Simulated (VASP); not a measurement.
# B2Ru (Pmmn) in VASP: a series of runs, part 2 of 2

VASP 6.6.1. Earlier steps stand in the parts before.

**5. Single point, r2SCAN**

Input file POSCAR:

```
B2Ru
1.0
    2.8650000000      0.0000000000      0.0000000000
    0.0000000000      4.6450000000      0.0000000000
    0.0000000000      0.0000000000      4.0450000000
B Ru
4 2
Direct
    0.0000000000      0.8090000000      0.3610000000
    0.0000000000      0.1910000000      0.3610000000
    0.5000000000      0.3090000000      0.6390000000
    0.5000000000      0.6910000000      0.6390000000
    0.0000000000      0.0000000000      0.8492000000
    0.5000000000      0.5000000000      0.1508000000
```

Input file INCAR.step1:

```
PREC = Accurate ; ENCUT = 520
ISMEAR = -1 ; SIGMA = 0.1
LREAL = False ; LASPH = True
NELM = 100 ; NBANDS = 29
GGA = PE ; ALGO = Normal
EDIFF = 1E-4 ; LWAVE = True
LCHARG = False
```

Input file INCAR.step2:

```
PREC = Accurate ; ENCUT = 520
EDIFF = 1E-7 ; ISMEAR = -1
SIGMA = 0.1 ; LREAL = False
LASPH = True ; NELM = 100
ALGO = Normal ; ISIF = 2
LWAVE = False ; LCHARG = False
METAGGA = R2SCAN ; LMIXTAU = True
NBANDS = 29 ; ISTART = 1
```

Input file KPOINTS:

```
Automatic mesh
0
Gamma
  6 4 5
```

Command:

```console
cat potpaw_PBE.64/B/POTCAR potpaw_PBE.64/Ru_pv/POTCAR > POTCAR
cp INCAR.step1 INCAR
mpirun -np 1 vasp_std > vasp.out
cp INCAR.step2 INCAR
mpirun -np 1 vasp_std > vasp.out
```

Wall time 84 s (1 thread of Intel Xeon 6975P-C (Granite Rapids), shared host); peak memory 0.2 GiB.

Results (log left out):

| Quantity | Value |
| --- | --- |
| Free energy | -82.0929 eV |
| Pressure | -0.4 GPa |
| Largest force | 0.467 eV/Å |
| Band gap on the k mesh | none (metal or under the smearing width) |

Forces on the atoms (eV/Å):
```
B    0.000 -0.417  0.153
B    0.000  0.417  0.153
B    0.000 -0.417 -0.153
B    0.000  0.417 -0.153
Ru   0.000  0.000 -0.467
Ru   0.000  0.000  0.467
```

Stress tensor (GPa, compression positive):
```
-1.73  0.00  0.00
 0.00  0.99  0.00
 0.00  0.00 -0.59
```

Levels at points of the mesh, in eV from the Fermi level:
```csv
k point,band 16,band 17,band 18,band 19,band 20,band 21,band 22,band 23,band 24,band 25
"(0.00, 0.00, 0.00)",-3.29,-3.16,-2.35,-1.89,-1.13,0.03,1.86,4.12,4.52,4.73
"(0.50, 0.00, 0.00)",-5.07,-2.36,-2.36,0.61,0.61,1.81,1.81,1.85,1.85,6.84
"(0.00, 0.50, 0.00)",-3.45,-3.06,-3.06,-2.32,-2.32,2.36,2.36,2.75,2.75,5.04
"(0.50, 0.50, 0.00)",-3.90,-3.86,-3.86,-0.33,-0.33,1.55,1.55,3.65,3.65,5.37
```

Caveat: the k mesh is coarse (spacing up to 0.37 Å⁻¹), so the values aren't converged; the PAW data sets were made with another functional, which shifts forces and pressure a little.

**6. Single point, r2SCAN**

POSCAR is that of step 5.

Input file INCAR.step1:

```
  ALGO = Normal
  EDIFF = 1E-4
  ENCUT = 520
  GGA = PE
  ISMEAR = -1
  LASPH = T
  LCHARG = F
  LREAL = F
  LWAVE = T
  NBANDS = 29
  NELM = 100
  PREC = Accurate
  SIGMA = 0.1
```

Input file INCAR.step2:

```
  ALGO = Normal
  EDIFF = 1E-6
  ENCUT = 520
  ISIF = 2
  ISMEAR = -1
  ISTART = 1
  LASPH = T
  LCHARG = F
  LMIXTAU = T
  LREAL = F
  LWAVE = F
  METAGGA = R2SCAN
  NBANDS = 29
  NELM = 100
  PREC = Accurate
  SIGMA = 0.1
```

Input file KPOINTS:

```
k-points
0
Gamma
  8 5 6
```

Potentials or basis: VASP PAW PBE potentials, release 64 (B, Ru_pv).

Command:

```console
cat potpaw_PBE.64/B/POTCAR potpaw_PBE.64/Ru_pv/POTCAR > POTCAR
cp INCAR.step1 INCAR
mpirun -np 1 vasp_std > vasp.out
cp INCAR.step2 INCAR
mpirun -np 1 vasp_std > vasp.out
```

OUTCAR:

```text
EDIFF = 1E-6
   ENCUT = 520
   ISIF = 2
   ISMEAR = -1
   ISTART = 1
   LASPH = T
   LREAL = F
   METAGGA = R2SCAN
   NELM = 100
   PREC = Accurate

 ion  position               nearest neighbor table
   1  0.000  0.809  0.361-   2 1.77   4 1.90   4 1.90   5 2.16   6 2.20   6 2.20   5 2.25
   2  0.000  0.191  0.361-   1 1.77   3 1.90   3 1.90   5 2.16   6 2.20   6 2.20   5 2.25
   3  0.500  0.309  0.639-   4 1.77   2 1.90   2 1.90   6 2.16   5 2.20   5 2.20   6 2.25
   4  0.500  0.691  0.639-   3 1.77   1 1.90   1 1.90   6 2.16   5 2.20   5 2.20   6 2.25
   5  0.000  0.000  0.849-   1 2.16   2 2.16   3 2.20   4 2.20   3 2.20   4 2.20   1 2.25   2 2.25
                             6 2.99   6 2.99   6 2.99   6 2.99
   6  0.500  0.500  0.151-   3 2.16   4 2.16   1 2.20   2 2.20   1 2.20   2 2.20   3 2.25   4 2.25
                             5 2.99   5 2.99   5 2.99   5 2.99

  LATTYP: Found a simple orthorhombic cell.
 ALAT       =     2.8650000000
 B/A-ratio  =     1.4118673647
 C/A-ratio  =     1.6212914485

  Lattice vectors:

 A1 = (  -2.8650000000,   0.0000000000,   0.0000000000)
 A2 = (   0.0000000000,   0.0000000000,   4.0450000000)
 A3 = (   0.0000000000,   4.6450000000,   0.0000000000)

Analysis of symmetry for initial positions (statically):
=====================================================================
 Subroutine PRICEL returns:
 Original cell was already a primitive cell.

 Routine SETGRP: Setting up the symmetry group for a
 simple orthorhombic supercell.

 Subroutine GETGRP returns: Found  8 space group operations
 (whereof  4 operations were pure point group operations)
 out of a pool of  8 trial point group operations.

The static configuration has the point symmetry C_2v.
 The point group associated with its full space group is D_2h.

Analysis of symmetry for dynamics (positions and initial velocities):
=====================================================================
 Subroutine PRICEL returns:
 Original cell was already a primitive cell.
[... 140 lines left out ...]
  Thomas-Fermi vector in A             =   2.596549
   LORBIT       =      0    0 simple, 1 ext, 2 COOP (PROOUT), +10 PAW based schemes
   METAGGA = R2SCAN    functional components
   LHFCALC =     F    Hartree Fock is set to
   AEXX    =    0.0000 exact exchange contribution
   IVDW    =     0    specifies the selected vdW correction
   LEPSILON=     F    determine dielectric tensor
   LRPA    =     F    only Hartree local field effects (RPA)
 non-spin polarized calculation
  energy-cutoff  :      520.00
  volume of cell :       53.83
 maximum number of plane-waves:      1474
 NGX is ok and might be reduce to    24
   NGX = 11   NGY = 17   NGZ = 15

 number of electron      40.0000008 magnetization

 Free energy of the ion-electron system (eV)
  ---------------------------------------------------
  ext. energy  EPLUGINS =         0.00000000
  ---------------------------------------------------
  free energy    TOTEN  =       -82.08034185 eV

  energy without entropy =      -82.03750804  energy(sigma->0) =      -82.05892494

 E-fermi :  10.5411     XC(G=0): -14.1768

 val. band max:       10.4455426780   @ k =   0.5000   0.0000   0.5000
 cond. band min:      10.5515135355   @ k =   0.0000   0.0000   0.3333
 fundamental gap:      0.1059708575
 Fermi energy:        10.5410642299

 k-point     1 :       0.0000    0.0000    0.0000
  band No.  band energies     occupation
      1     -34.7184      2.00000
      2     -34.6773      2.00000
      3     -34.5105      2.00000
      4     -34.2559      2.00000
      5     -34.1953      2.00000
      6     -34.1252      2.00000
[... 757 lines left out ...]
     28      18.4783      0.00000
     29      18.6390      0.00000

 [... further k-points ...]

------------------------ aborting loop because EDIFF is reached ----------------------------------------

  FORCE on cell =-STRESS in cart. coord.  units (eV):
  Direction    XX          YY          ZZ          XY          YZ          ZX
  --------------------------------------------------------------------------------------
  -------------------------------------------------------------------------------------
  Total       -0.4174772      0.3434773     -0.2635419      0.0000000      0.0000000      0.0000000
  in kB      -12.4255168     10.2230326     -7.8438880      0.0000000      0.0000000      0.0000000
  external PRESSURE =      -3.3487907 kB  Pullay stress =       0.0000000 kB

 VOLUME and BASIS-vectors are now :
 -----------------------------------------------------------------------------
  energy-cutoff  :      520.00
  volume of cell :       53.83
      direct lattice vectors                 reciprocal lattice vectors
     2.865000000  0.000000000  0.000000000     0.349040140  0.000000000  0.000000000
     0.000000000  4.645000000  0.000000000     0.000000000  0.215285253  0.000000000
     0.000000000  0.000000000  4.045000000     0.000000000  0.000000000  0.247218789

 POSITION                                       TOTAL-FORCE (eV/Angst)
 -----------------------------------------------------------------------------------
      0.00000      3.75780      1.46024        -0.000000     -0.478388      0.152693
      0.00000      0.88720      1.46024        -0.000000      0.478388      0.152693
      1.43250      1.43530      2.58476         0.000000     -0.478388     -0.152693
      1.43250      3.20970      2.58476         0.000000      0.478388     -0.152693
      0.00000      0.00000      3.43501         0.000000     -0.000000     -0.439116
      1.43250      2.32250      0.60999         0.000000     -0.000000      0.439116
 -----------------------------------------------------------------------------------
    total drift:                                0.000000      0.000000      0.000000

  FREE ENERGIE OF THE ION-ELECTRON SYSTEM (eV)
  ---------------------------------------------------
  free  energy   TOTEN  =       -82.0803418505 eV

  energy  without entropy=      -82.0375080383  energy(sigma->0) =      -82.05892494
```

OUTCAR.step1:

```text
EDIFF = 1E-4
   ENCUT = 520
   GGA = PE
   ISMEAR = -1
   LASPH = T
[... 1010 lines left out ...]
      1.43250      1.43530      2.58476         0.000000     -0.439892     -0.188388
      1.43250      3.20970      2.58476         0.000000      0.439892     -0.188388
      0.00000      0.00000      3.43501         0.000000      0.000000     -0.219463
      1.43250      2.32250      0.60999         0.000000      0.000000      0.219463
 -----------------------------------------------------------------------------------
    total drift:                                0.000000      0.000000      0.000000

  FREE ENERGIE OF THE ION-ELECTRON SYSTEM (eV)
  ---------------------------------------------------
  free  energy   TOTEN  =       -47.0125452009 eV

  energy  without entropy=      -46.9660080120  energy(sigma->0) =      -46.98927661
```

OSZICAR.step1:

```text
N       E                     dE             d eps       ncg     rms          rms(c)
DAV:   1     0.342747311289E+03    0.34275E+03   -0.21906E+04  3480   0.141E+03
DAV:   2    -0.397928779890E+02   -0.38254E+03   -0.37049E+03  3705   0.413E+02
DAV:   3    -0.532057033680E+02   -0.13413E+02   -0.13217E+02  4157   0.763E+01
DAV:   4    -0.533743772114E+02   -0.16867E+00   -0.16833E+00  4081   0.800E+00
DAV:   5    -0.533775133665E+02   -0.31362E-02   -0.31358E-02  4342   0.106E+00    0.360E+01
DAV:   6    -0.489479093336E+02    0.44296E+01   -0.38904E+01  3829   0.486E+01    0.968E+00
DAV:   7    -0.471042203758E+02    0.18437E+01   -0.11924E+01  3751   0.264E+01    0.662E+00
DAV:   8    -0.470178608443E+02    0.86360E-01   -0.33771E-01  3934   0.405E+00    0.200E+00
DAV:   9    -0.470131308360E+02    0.47300E-02   -0.26362E-02  4273   0.102E+00    0.227E-01
DAV:  10    -0.470125614501E+02    0.56939E-03   -0.30734E-03  4075   0.408E-01    0.896E-02
DAV:  11    -0.470125452009E+02    0.16249E-04   -0.33380E-04  3645   0.136E-01
   1 F= -.47012545E+02 E0= -.46989277E+02  d E =-.465372E-01
```

Run time: 93 s. Hardware: 1 thread of Intel Xeon 6975P-C (Granite Rapids), shared host; peak memory 0.21 GiB.

What came out:

```
Free energy            : -82.0803 eV
Pressure               : -0.3 GPa
Largest force          : 0.502 eV/Å
Band gap on the k mesh : none (metal or under the smearing width)
```

Forces in eV/Å, atoms in the order of the input:
```
B    0.000 -0.478  0.153
B    0.000  0.478  0.153
B    0.000 -0.478 -0.153
B    0.000  0.478 -0.153
Ru   0.000  0.000 -0.439
Ru   0.000  0.000  0.439
```

Caveat: the PAW data sets were made with another functional, which shifts forces and pressure a little.

**7. Single point, r2SCAN**

POSCAR is that of step 6.

Input file INCAR.step1:

```
SYSTEM = B2Ru
ALGO     = Normal         ! electronic algorithm
EDIFF    = 1E-4           ! SCF threshold, eV
ENCUT    = 520            ! plane-wave cutoff, eV
GGA      = PE             ! functional
ISMEAR   = -1             ! smearing method
LASPH    = .TRUE.         ! aspherical terms in the spheres
LCHARG   = .FALSE.        ! write CHGCAR
LREAL    = .FALSE.        ! projectors in reciprocal space
LWAVE    = .TRUE.         ! write WAVECAR
NBANDS   = 29             ! bands
NELM     = 80             ! most SCF steps
PREC     = Accurate       ! precision mode
SIGMA    = 0.1            ! smearing width, eV
```

Input file INCAR.step2:

```
SYSTEM = B2Ru
ALGO     = Normal         ! electronic algorithm
EDIFF    = 1E-6           ! SCF threshold, eV
ENCUT    = 520            ! plane-wave cutoff, eV
ISIF     = 2              ! what is computed and relaxed
ISMEAR   = -1             ! smearing method
ISTART   = 1            
LASPH    = .TRUE.         ! aspherical terms in the spheres
LCHARG   = .TRUE.         ! write CHGCAR
LELF     = .TRUE.         ! ELF
LMIXTAU  = .TRUE.       
LREAL    = .FALSE.        ! projectors in reciprocal space
LVHAR    = .TRUE.       
LWAVE    = .FALSE.        ! write WAVECAR
METAGGA  = R2SCAN         ! meta-GGA
NBANDS   = 29             ! bands
NELM     = 80             ! most SCF steps
PREC     = Accurate       ! precision mode
SIGMA    = 0.1            ! smearing width, eV
```

Input file KPOINTS:

```
k-points
0
G
  10 6 7
  0 0 0
```

Command:

```console
cat potpaw_PBE.64/B/POTCAR potpaw_PBE.64/Ru_pv/POTCAR > POTCAR
cp INCAR.step1 INCAR
mpirun -np 1 vasp_std > vasp.out
cp INCAR.step2 INCAR
mpirun -np 1 vasp_std > vasp.out
```

Run time: 2.4 min. Hardware: 1 thread of Intel Xeon 6975P-C (Granite Rapids), shared host; peak memory 0.25 GiB.

It converged, with:

```
Free energy            : -82.0820 eV
Pressure               : -0.4 GPa
Largest force          : 0.477 eV/Å
Band gap on the k mesh : none (metal or under the smearing width)
```

Forces on the atoms (eV/Å):
```
B    0.000 -0.451  0.152
B    0.000  0.451  0.152
B    0.000 -0.451 -0.152
B    0.000  0.451 -0.152
Ru   0.000  0.000 -0.452
Ru   0.000  0.000  0.452
```

Stress tensor (GPa, compression positive):
```
-1.22  0.00  0.00
 0.00  0.95  0.00
 0.00  0.00 -0.80
```

Levels at points of the mesh, in eV from the Fermi level:
| k point | band 16 | band 17 | band 18 | band 19 | band 20 | band 21 | band 22 | band 23 | band 24 | band 25 |
| --- | --- | --- | --- | --- | --- | --- | --- | --- | --- | --- |
| (0.00, 0.00, 0.00) | -3.28 | -3.16 | -2.35 | -1.88 | -1.13 | 0.03 | 1.86 | 4.12 | 4.52 | 4.74 |
| (0.50, 0.00, 0.00) | -5.07 | -2.35 | -2.35 | 0.61 | 0.61 | 1.82 | 1.82 | 1.85 | 1.85 | 6.85 |
| (0.00, 0.50, 0.00) | -3.45 | -3.06 | -3.06 | -2.31 | -2.31 | 2.36 | 2.36 | 2.76 | 2.76 | 5.04 |
| (0.50, 0.50, 0.00) | -3.90 | -3.85 | -3.85 | -0.32 | -0.32 | 1.55 | 1.55 | 3.65 | 3.65 | 5.38 |

Caveat: the PAW data sets were made with another functional, which shifts forces and pressure a little.

**8. Overview**

| k mesh | mesh quality | gap on the mesh (eV) | pressure (GPa) | largest force (eV/Å) |
| --- | --- | --- | --- | --- |
| 3 × 2 × 2 | coarse | none | -1.2 | 0.89 |
| 4 × 2 × 3 | coarse | none | -0.2 | 0.26 |
| 5 × 3 × 4 | coarse | none | 0.0 | 0.58 |
| 6 × 4 × 5 | coarse | none | -0.4 | 0.47 |
| 8 × 5 × 6 | not flagged | none | -0.3 | 0.50 |
| 10 × 6 × 7 | not flagged | none | -0.4 | 0.48 |

Alike in all rows: task single point; level r2SCAN; potentials or basis VASP PAW PBE potentials, release 64 (B, Ru_pv); no spin polarisation; cell as given; cutoff (eV) 520; smearing fermi-dirac 0.1 eV.

Caveats: some runs use coarse meshes; the PAW data sets were made with another functional, which shifts forces and pressure a little.

Absolute energies hang on the potentials; compare differences alone.
